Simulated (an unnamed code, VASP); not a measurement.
One calculation of TcMo, two programs

File POSCAR:

```
TcMo
1.0
    1.5490510000     -2.2403620000      0.0000000000
    1.5490510000      2.2403620000      0.0000000000
    0.0000000000      0.0000000000      4.4224910000
Tc Mo
1 1
Direct
    0.5000000000      0.5000000000      0.5000000000
    0.0000000000      0.0000000000      0.0000000000
```

File INCAR.step1:

```
SYSTEM = TcMo
PREC = Accurate
ENCUT = 520
ISMEAR = 1
SIGMA = 0.025
LREAL = .FALSE.
LASPH = .TRUE.
NELM = 60
NBANDS = 20
GGA = PE
ALGO = Normal
EDIFF = 1E-4
LWAVE = .TRUE.
LCHARG = .FALSE.
```

File INCAR.step2:

```
SYSTEM = TcMo
PREC = Accurate
ENCUT = 520
EDIFF = 1E-6
ISMEAR = 1
SIGMA = 0.025
LREAL = .FALSE.
LASPH = .TRUE.
NELM = 60
ALGO = Normal
ISIF = 2
LWAVE = .FALSE.
LCHARG = .FALSE.
METAGGA = R2SCAN
LMIXTAU = .TRUE.
NBANDS = 20
ISTART = 1
```

KPOINTS

```
regular mesh
0
G
  11 11 7
  0 0 0
```

Input for the unnamed code:

```yaml
crystal:
  lattice:
    - [1.549051, -2.240362, 0.0]
    - [1.549051, 2.240362, 0.0]
    - [0.0, 0.0, 4.422491]
  atoms:
    - { symbol: Tc, position: [0.5, 0.5, 0.5] }
    - { symbol: Mo, position: [0.0, 0.0, 0.0] }
basis:
  ecutwfc: 517.016338673772
kpoints:
  mp_grid:
    grid: [11, 11, 7]
hamiltonian:
  xc: r2scan
scf:
  occupations:
    method: methfessel_paxton
    width: 0.025
output:
  forces: true
  stress: true
```

The cell comes from a database or a generator and needn't be the stable form of this composition.

Alike in both runs: task single point; functional r2SCAN; k mesh 11 × 11 × 7; occupations methfessel-paxton of order 1, width 0.025 eV; no spin polarisation.

|  | VASP | unnamed code |
| --- | --- | --- |
| version | VASP 6.6.1 | unnamed code |
| potentials or method | VASP PAW PBE potentials, release 64 (Tc_pv, Mo_sv) | plane waves, PAW |
| plane-wave cutoff (eV) | 520 | 517 |
| valence electrons in the cell | 27 | 29 |

|  | VASP | unnamed code | unnamed code less VASP |
| --- | --- | --- | --- |
| pressure (GPa) | -5.8 | -6.6 | -0.74 |
| largest component of the traceless stress (GPa) | 2.23 | 2.22 | -0.008 |

With one functional, cell and mesh, what is left measures potentials, basis and numerics. The two sets of potentials don't hold the same shells in valence.

Caveats: the PAW data sets were made with another functional, which shifts forces and pressure a little (VASP).
